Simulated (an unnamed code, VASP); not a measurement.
# NiO in two plane-wave programs, part 2 of 2

Wanted: the spread between two codes on one cell, functional and k mesh.

VASP 6.6.1 and the unnamed code.

So far: The starting structure; VASP: single point, LDA, DFT+U.

## (3) the unnamed code: single point, LDA, DFT+U

Level of this step: the unnamed code beside VASP: Kohn-Sham DFT, plane waves, LDA, DFT+U (unnamed code).

The unnamed code runs on its default PAW (the set named soft_2) files.

The same cell, functional (in two slightly different forms), mesh and smearing now go to the unnamed code, which takes its cutoff from its data sets.

Contents of input.yaml:

```yaml
crystal:
  lattice:
    - [0.0, 2.0859016414, 2.0859016414]
    - [2.0859016414, 0.0, 2.0859016414]
    - [2.0859016414, 2.0859016414, 0.0]
  atoms:
    - { symbol: Ni, position: [0.0, 0.0, 0.0], spin: 1.0 }
    - { symbol: O, position: [0.5, 0.5, 0.5] }
hamiltonian:
  xc: lda
  pseudopotentials: { kind: paw }
  hubbard: { sites: [{ species: Ni, l: d, u_eff: 4.0 }] }
magnetization:
  spin_polarized: true
kpoints:
  mp_grid: { grid: [9, 9, 9] }
scf:
  occupations: { method: fermi_dirac, width: 0.05 }
  n_extra_bands: 6
output:
  forces: true
  stress: true
  eigenvalues: true
```

Started as:

```
dft run input.yaml --threads 2 --pin off --max-ram 4608MiB --backend cpu --events-out ev --progress --plain --runs-dir out
```

Numbers of over 12 decimals in the logs are rounded to 6 here.

What it wrote:

```text
Ni: projections on atomic orbitals take those of the free atom [Ne] 3s2 3p6 3d8 4s2, of charge +0.00 (hamiltonian.pseudopotentials.projection_atoms); the dataset's partial waves leave at most 1.6e-6 of an orbital's norm unspanned inside its sphere
O: projections on atomic orbitals take those of the free atom [He] 2s2 2p4, of charge +0.00 (hamiltonian.pseudopotentials.projection_atoms); the dataset's partial waves leave at most 1.9e-8 of an orbital's norm unspanned inside its sphere
scf.n_extra_bands = 6 over 12 filled bands (N_el = 24.0): the run solves 18 bands
Engine: dft, aarch64-unknown-linux-gnu
Pseudopotentials: kind: paw
Pseudopotential: Ni, paw, valence charge 18, recommended cutoff 420 eV (normal), Ni.paw
Pseudopotential: O, paw, valence charge 6, recommended cutoff 420 eV (normal), O.paw
Functional definition: SPW92
  exchange = slater_x
  correlation = pw_c
Crystal: 2 atoms, lattice volume = 18.151 Å³
Basis set: ecut = 420 eV, 339 PW (Γ)
Bands: 18, of which v1, the nominal top of the filled ones, is band 12 counted from 1 (11 counted from 0)
Symmetry: 48 space group operations
Space group: Fm-3m (ITA 225), of the structure as read, at distance tolerance 2.6e-5 Å
Magnetic group: BNS 225.116 (UNI 1618), of the structure as read, at distance tolerance 2.6e-5 Å
k-points: 35 of 729
Non-local potential: Ni, projectors of the file, l = 0: 3, l = 1: 2, l = 2: 3, l = 3: 1
Non-local potential: O, projectors of the file, l = 0: 2, l = 1: 2, l = 2: 1
PAW form: soft (Blöchl's): semilocal exchange-correlation on the pseudo side does not see the compensation charge
PAW frozen core: Ni, regenerated for the run's functional, and the local potential with it (the file was generated under x = pbe(κ = 0.804, μ = 0.219515), c = pbe(β = 0.066725))
PAW frozen core: O, regenerated for the run's functional, and the local potential with it (the file was generated under x = pbe(κ = 0.804, μ = 0.219515), c = pbe(β = 0.066725))
PAW one-centre angular grid: Ni, 590 points (default); XC on 64 Gauss nodes
PAW one-centre angular grid: O, 110 points (default); XC on 64 Gauss nodes
Initial density: superposition of atomic densities (chi_scale 0.1, normalization cell, long waves kept (reshape's long-wave potential 0.00 eV rms))
Starting moments: Σ|m| = 1 μB on 1 of 2 sites
Initial wavefunctions: pseudopotential atomic-orbital guess
Functional: x = slater, c = lda
SCF iter   1: F=—  HF=-6329.439183 eV  |F-HF|=—  |Δ(HF+E_count)|=         —  Δρ=3.23e-1 (↑1.68e-1 ↓3.23e-1)  dr2=3.40e1  dr2_m=1.21e0  M=0.324 μB ∫|m|=0.324 μB  β_m=0.30  ethr=3.10e-3  ⟨swp⟩=5.7  Hψ=5625  notcnv=0
preconditioner: auto → none  [metal: Δε(μ)=0.013 eV  Ē_g=17.867 eV  σ=0.050 eV  W_gap=0.06  n_scr=8 (ndim 8)  ℏωp=34.9 eV  f_vac=0.000  D(μ)=1.25/eV (n_scr^D=14)  sad-step TF]
SCF iter   2: F=—  HF=-6325.159341 eV  |F-HF|=—  |Δ(HF+E_count)|=    4.28e0  Δρ=6.14e-2 (↑4.11e-2 ↓6.14e-2)  dr2=3.61e-1  dr2_m=6.26e-2  M=0.837 μB ∫|m|=0.838 μB  β_m=1.00  ethr=3.10e-3  ⟨swp⟩=3.4  Hψ=3422  notcnv=0  defer=70
SCF iter   3: F=—  HF=-6325.113223 eV  |F-HF|=—  |Δ(HF+E_count)|=   4.61e-2  Δρ=3.40e-2 (↑2.95e-2 ↓3.40e-2)  dr2=1.66e-1  dr2_m=2.77e-2  M=0.953 μB ∫|m|=0.954 μB  β_m=1.00  ethr=1.50e-3  ⟨swp⟩=2.8  Hψ=2826  notcnv=0  defer=70
SCF iter   4: F=—  HF=-6325.197179 eV  |F-HF|=—  |Δ(HF+E_count)|=   8.40e-2  Δρ=2.10e-2 (↑2.10e-2 ↓2.01e-2)  dr2=4.01e-3  dr2_m=6.58e-2  M=1.131 μB ∫|m|=1.132 μB  β_m=1.00  ethr=6.93e-4  ⟨swp⟩=2.4  Hψ=2900  notcnv=0  defer=70
SCF iter   5: F=—  HF=-6325.344461 eV  |F-HF|=—  |Δ(HF+E_count)|=   1.47e-1  Δρ=4.74e-2 (↑2.36e-2 ↓4.74e-2)  dr2=1.43e-1  dr2_m=1.90e-1  M=1.449 μB ∫|m|=1.450 μB  β_m=1.00  ethr=1.67e-5  ⟨swp⟩=2.1  Hψ=2398  notcnv=0  defer=70
SCF iter   6: F=—  HF=-6325.498659 eV  |F-HF|=—  |Δ(HF+E_count)|=   1.54e-1  Δρ=3.37e-2 (↑2.32e-2 ↓3.37e-2)  dr2=5.00e-1  dr2_m=6.06e-3  M=1.422 μB ∫|m|=1.423 μB  β_m=0.30  ethr=1.67e-5  ⟨swp⟩=3.2  Hψ=3086  notcnv=0  defer=70
SCF iter   7: F=—  HF=-6325.618839 eV  |F-HF|=—  |Δ(HF+E_count)|=   1.20e-1  Δρ=4.89e-2 (↑2.96e-2 ↓4.89e-2)  dr2=1.37e-1  dr2_m=2.34e-1  M=1.797 μB ∫|m|=1.799 μB  β_m=1.00  ethr=1.67e-5  ⟨swp⟩=3.0  Hψ=3117  notcnv=0  defer=71
SCF iter   8: F=—  HF=-6325.719237 eV  |F-HF|=—  |Δ(HF+E_count)|=   1.00e-1  Δρ=4.01e-2 (↑1.91e-2 ↓4.01e-2)  dr2=5.13e-1  dr2_m=1.91e-2  M=1.758 μB ∫|m|=1.760 μB  β_m=0.30  ethr=1.67e-5  ⟨swp⟩=3.3  Hψ=3152  notcnv=0  defer=71
SCF iter   9: F=—  HF=-6325.822910 eV  |F-HF|=—  |Δ(HF+E_count)|=   1.04e-1  Δρ=3.04e-2 (↑1.69e-2 ↓3.04e-2)  dr2=1.01e-1  dr2_m=7.49e-2  M=1.966 μB ∫|m|=1.969 μB  β_m=1.00  ethr=1.67e-5  ⟨swp⟩=3.0  Hψ=3170  notcnv=0  defer=71
SCF iter  10: F=—  HF=-6325.894382 eV  |F-HF|=—  |Δ(HF+E_count)|=   7.15e-2  Δρ=1.89e-2 (↑1.10e-2 ↓1.89e-2)  dr2=1.32e-1  dr2_m=4.77e-3  M=1.995 μB ∫|m|=1.999 μB  β_m=1.00  ethr=1.67e-5  ⟨swp⟩=2.0  Hψ=2194  notcnv=0  defer=73
[...]
Mixer restart at iter 11: flushing history
spin-set hold released at iteration 11 (site moments contracting): the magnetisation degrees of freedom join the quasi-Newton model from the next iteration; the mixer history was flushed
SCF iter  12: F=—  HF=-6326.007774 eV  |F-HF|=—  |Δ(HF+E_count)|=   4.70e-2  Δρ=4.03e-3 (↑2.80e-3 ↓4.03e-3)  dr2=2.54e-3  dr2_m=5.28e-4  M=1.997 μB ∫|m|=2.002 μB  β_m=0.40  ethr=1.67e-5  ⟨swp⟩=2.0  Hψ=2807  notcnv=0  defer=75
SCF iter  13: F=—  HF=-6326.049393 eV  |F-HF|=—  |Δ(HF+E_count)|=   4.16e-2  Δρ=9.95e-3 (↑3.36e-3 ↓9.95e-3)  dr2=2.48e-2  dr2_m=2.08e-3  M=2.000 μB ∫|m|=2.006 μB  β_m=0.45  ethr=1.06e-5  ⟨swp⟩=2.0  Hψ=2518  notcnv=0  defer=76
SCF iter  14: F=—  HF=-6326.063719 eV  |F-HF|=—  |Δ(HF+E_count)|=   1.43e-2  Δρ=3.30e-3 (↑2.09e-3 ↓3.30e-3)  dr2=3.02e-4  dr2_m=1.18e-3  M=2.000 μB ∫|m|=2.008 μB  β_m=0.72  ethr=1.06e-5  ⟨swp⟩=2.0  Hψ=2384  notcnv=0  defer=78
SCF iter  15: F=—  HF=-6326.064028 eV  |F-HF|=—  |Δ(HF+E_count)|=   3.09e-4  Δρ=1.09e-3 (↑9.35e-4 ↓1.09e-3)  dr2=3.28e-4  dr2_m=2.42e-5  M=2.000 μB ∫|m|=2.007 μB  β_m=0.59  ethr=1.26e-6  ⟨swp⟩=2.1  Hψ=2435  notcnv=0  defer=78
SCF iter  16: F=—  HF=-6326.063900 eV  |F-HF|=—  |Δ(HF+E_count)|=   1.28e-4  Δρ=1.18e-4 (↑7.90e-5 ↓1.18e-4)  dr2=1.44e-6  dr2_m=1.10e-6  M=2.000 μB ∫|m|=2.007 μB  β_m=0.71  ethr=1.26e-6  ⟨swp⟩=2.1  Hψ=1851  notcnv=0  defer=78
SCF iter  17: F=—  HF=-6326.063900 eV  |F-HF|=—  |Δ(HF+E_count)|=   2.49e-7  Δρ=4.09e-5 (↑3.63e-5 ↓4.09e-5)  dr2=3.45e-9  dr2_m=2.47e-7  M=2.000 μB ∫|m|=2.007 μB  β_m=0.85  ethr=4.17e-10  ⟨swp⟩=8.1  Hψ=6335  notcnv=0
iter 18 met the thresholds in force, and the SCF goes on: an eigenvalue changes by 0.84 meV, over its tolerance of 0.50 meV (output.eigenvalues, Limitations)
SCF iter  18: F=-6326.063900 eV  HF=-6326.063900 eV  |F-HF|=2.11e-8  |Δ(HF+E_count)|=   1.37e-7  Δρ=9.46e-6 (↑7.69e-6 ↓9.46e-6)  dr2=1.83e-8  dr2_m=4.95e-9  M=2.000 μB ∫|m|=2.007 μB  β_m=0.89  ethr=1.44e-11  ⟨swp⟩=3.9  Hψ=3626  notcnv=0
SCF iter  19: F=-6326.063900 eV  HF=-6326.063900 eV  |F-HF|=1.21e-10  |Δ(HF+E_count)|=   3.39e-9  Δρ=1.09e-6 (↑2.02e-7 ↓1.09e-6)  dr2=1.79e-10  dr2_m=4.80e-11  M=2.000 μB ∫|m|=2.007 μB  ethr=1.44e-11  ⟨swp⟩=1.4  Hψ=3708  notcnv=0
SCF 1 converged in 19 iterations: F = -6326.063900 eV  dr2 = 1.79e-10
  greatest PAW one-centre occupation: 1.003 electrons in one spin orbital (limit 2), on the Ni atom at site 0 (counted from 0), in its partial waves of l = 1
SCF converged after 19 iterations
an eigenvalue changed by more than its tolerance at an iteration that met the thresholds in force, so the SCF went on 1 time: the last check found none over its tolerance
Magnetization: 1.9999 μB (13.0000 up, 11.0000 down)
Absolute magnetization: 2.0065 μB (∫|ρ↑−ρ↓|, with the PAW one-centre terms)
Spin contamination: 0.0018 ħ² per cell (⟨S²⟩ above its minimum at these occupations)
Per-site moments (μB) at R_I (Å): [(1.636197, 0.860434), (0.294213, 0.860434)]
Free energy (F): -6326.063900 eV
Harris-Foulkes:  -6326.063900 eV  (|F-HF|=1.21e-10)
Internal energy: -6326.063878 eV  (E = F + TS)
E sigma→0 (E₀):  -6326.063889 eV
Entropy (-TS):   -0.000022 eV (-0.011 meV/atom)
Fermi energy:    13.933359 eV
--- Per-component energies (eV) ---
  E_band       = -349.861937
  E_kinetic    = 450.316613
  E_local      = -3986.534946  (includes V_loc(G=0)·N_el)
  E_nonlocal   = 695.142628
  E_hartree    = 1634.822369
  E_xc         = -154.472498
  E_vxc        = -199.314076  (∫ρ·V_xc dr)
  E_hubbard    = 0.654277  (on-site DFT+U / exact-exchange correction)
  E_vhub       = -15.371817  (the Hubbard potential's part of the band-sum identity)
  E_paw        = -1711.727605  (= ΣΔE_a)
  E_vpaw       = -563.748925  (= ΣTr[D̂ρ^β])
  E_aug_tail   = 0.003152  (compensation charges beyond the density's cutoff)
  E_ewald      = -3254.798910
  E_core_change = 0.531042  (= ΣΔE_core)
  E_smearing   = -0.000022  (= −TS)
  E_closure    = -0.000000  (closes the sum)
  Σ components = -6326.063900   (vs F -6326.063900, Δ=0.00e0)
--- Forces (eV/Å), atoms counted from 1 ---
  atom   1  Ni    -0.00000000     0.00000000     0.00000000
  atom   2  O      0.00000000    -0.00000000     0.00000000
  max |Σ_I F_I| component: 2.13e-29 eV/Å
--- Stress (GPa, compression-positive) ---
       -6.517148       0.000000      -0.000000
        0.000000      -6.517148       0.000000
       -0.000000       0.000000      -6.517148
  P = ⅓ Tr σ = -6.5171 GPa (-65.171 kbar)
--- Band table (eV; the first three rows and the last of 70) ---
  k-point 0 ↑: bands = [... 8 lower, 9.0367, 9.0367, 11.3292, 11.3292, 11.3292, 15.6186, 31.6794, 32.7040, ... 2 higher]
  k-point 1 ↑: bands = [... 8 lower, 9.0847, 9.0847, 10.8138, 11.7162, 11.7162, 16.4682, 29.2849, 32.1987, ... 2 higher]
  k-point 2 ↑: bands = [... 8 lower, 9.2816, 9.2816, 10.4541, 12.4695, 12.4695, 17.9957, 26.6018, 30.5356, ... 2 higher]
  k-point 34 ↓: bands = [... 8 lower, 11.1424, 11.4542, 11.5845, 15.0584, 15.7392, 22.8775, 24.6438, 25.1442, ... 2 higher]
Occupation matrices written to <dir>
```

It took 4.4 s on 2 threads of Arm Neoverse N1, shared host; peak memory 0.28 GiB.

The run ends at a pressure of -6.52 GPa.

## (4) Comparison

Known differences besides the PAW data sets themselves: U acts on the PAW sphere in VASP and on atomic orbitals in the unnamed code, so only states and trends compare; the two LDA forms differ slightly; the data sets hold 24 valence electrons in the unnamed code (default PAW (the set named soft_2) files) and 16 in VASP; the cutoff is 420 eV in the unnamed code and 520 eV in VASP; the unnamed code makes its cores anew for this functional, VASP keeps those of its PBE data sets; site moments are counted in spheres of each program's own size. Total energies have different zeros and are not compared.

Compared:

| quantity | unnamed code | VASP | difference |
| --- | --- | --- | --- |
| pressure (GPa) | -6.52 | -12.96 | +6.45 |
| gap on the k mesh (eV) | 0.639 | 0.715 | -0.076 |
| total moment (μB) | 2.00 | 2.00 | 0.00 |
| moment on Ni1 (μB) | 1.64 | 1.70 | -0.07 |
| moment on O2 (μB) | 0.29 | 0.27 | +0.03 |

The unnamed code's pressure holds a Pulay correction of 0.95 GPa; VASP's holds none.

## (5) Outcome

```json
{
  "difference in moment on Ni1 (single point, LDA, DFT+U)": "-0.067 μB"
}
```

What this shows: The difference in moment on Ni1 is -0.067 μB (single point, LDA, DFT+U). How closely two codes agree says nothing of how well the functional describes the real material.

[Lines on the potential files, build, host, timing and source positions are cut from VASP's logs without a mark.]

[Logs are printed without paths, hosts, clocks, repeated set-up lines and the standing remarks that a program may print on its own settings, such as how far it seeks lower states.]

[Hosts, paths, dates, database ids (printed as entryN), source tags and the programs' standing remarks are cut or masked in the printed files.]
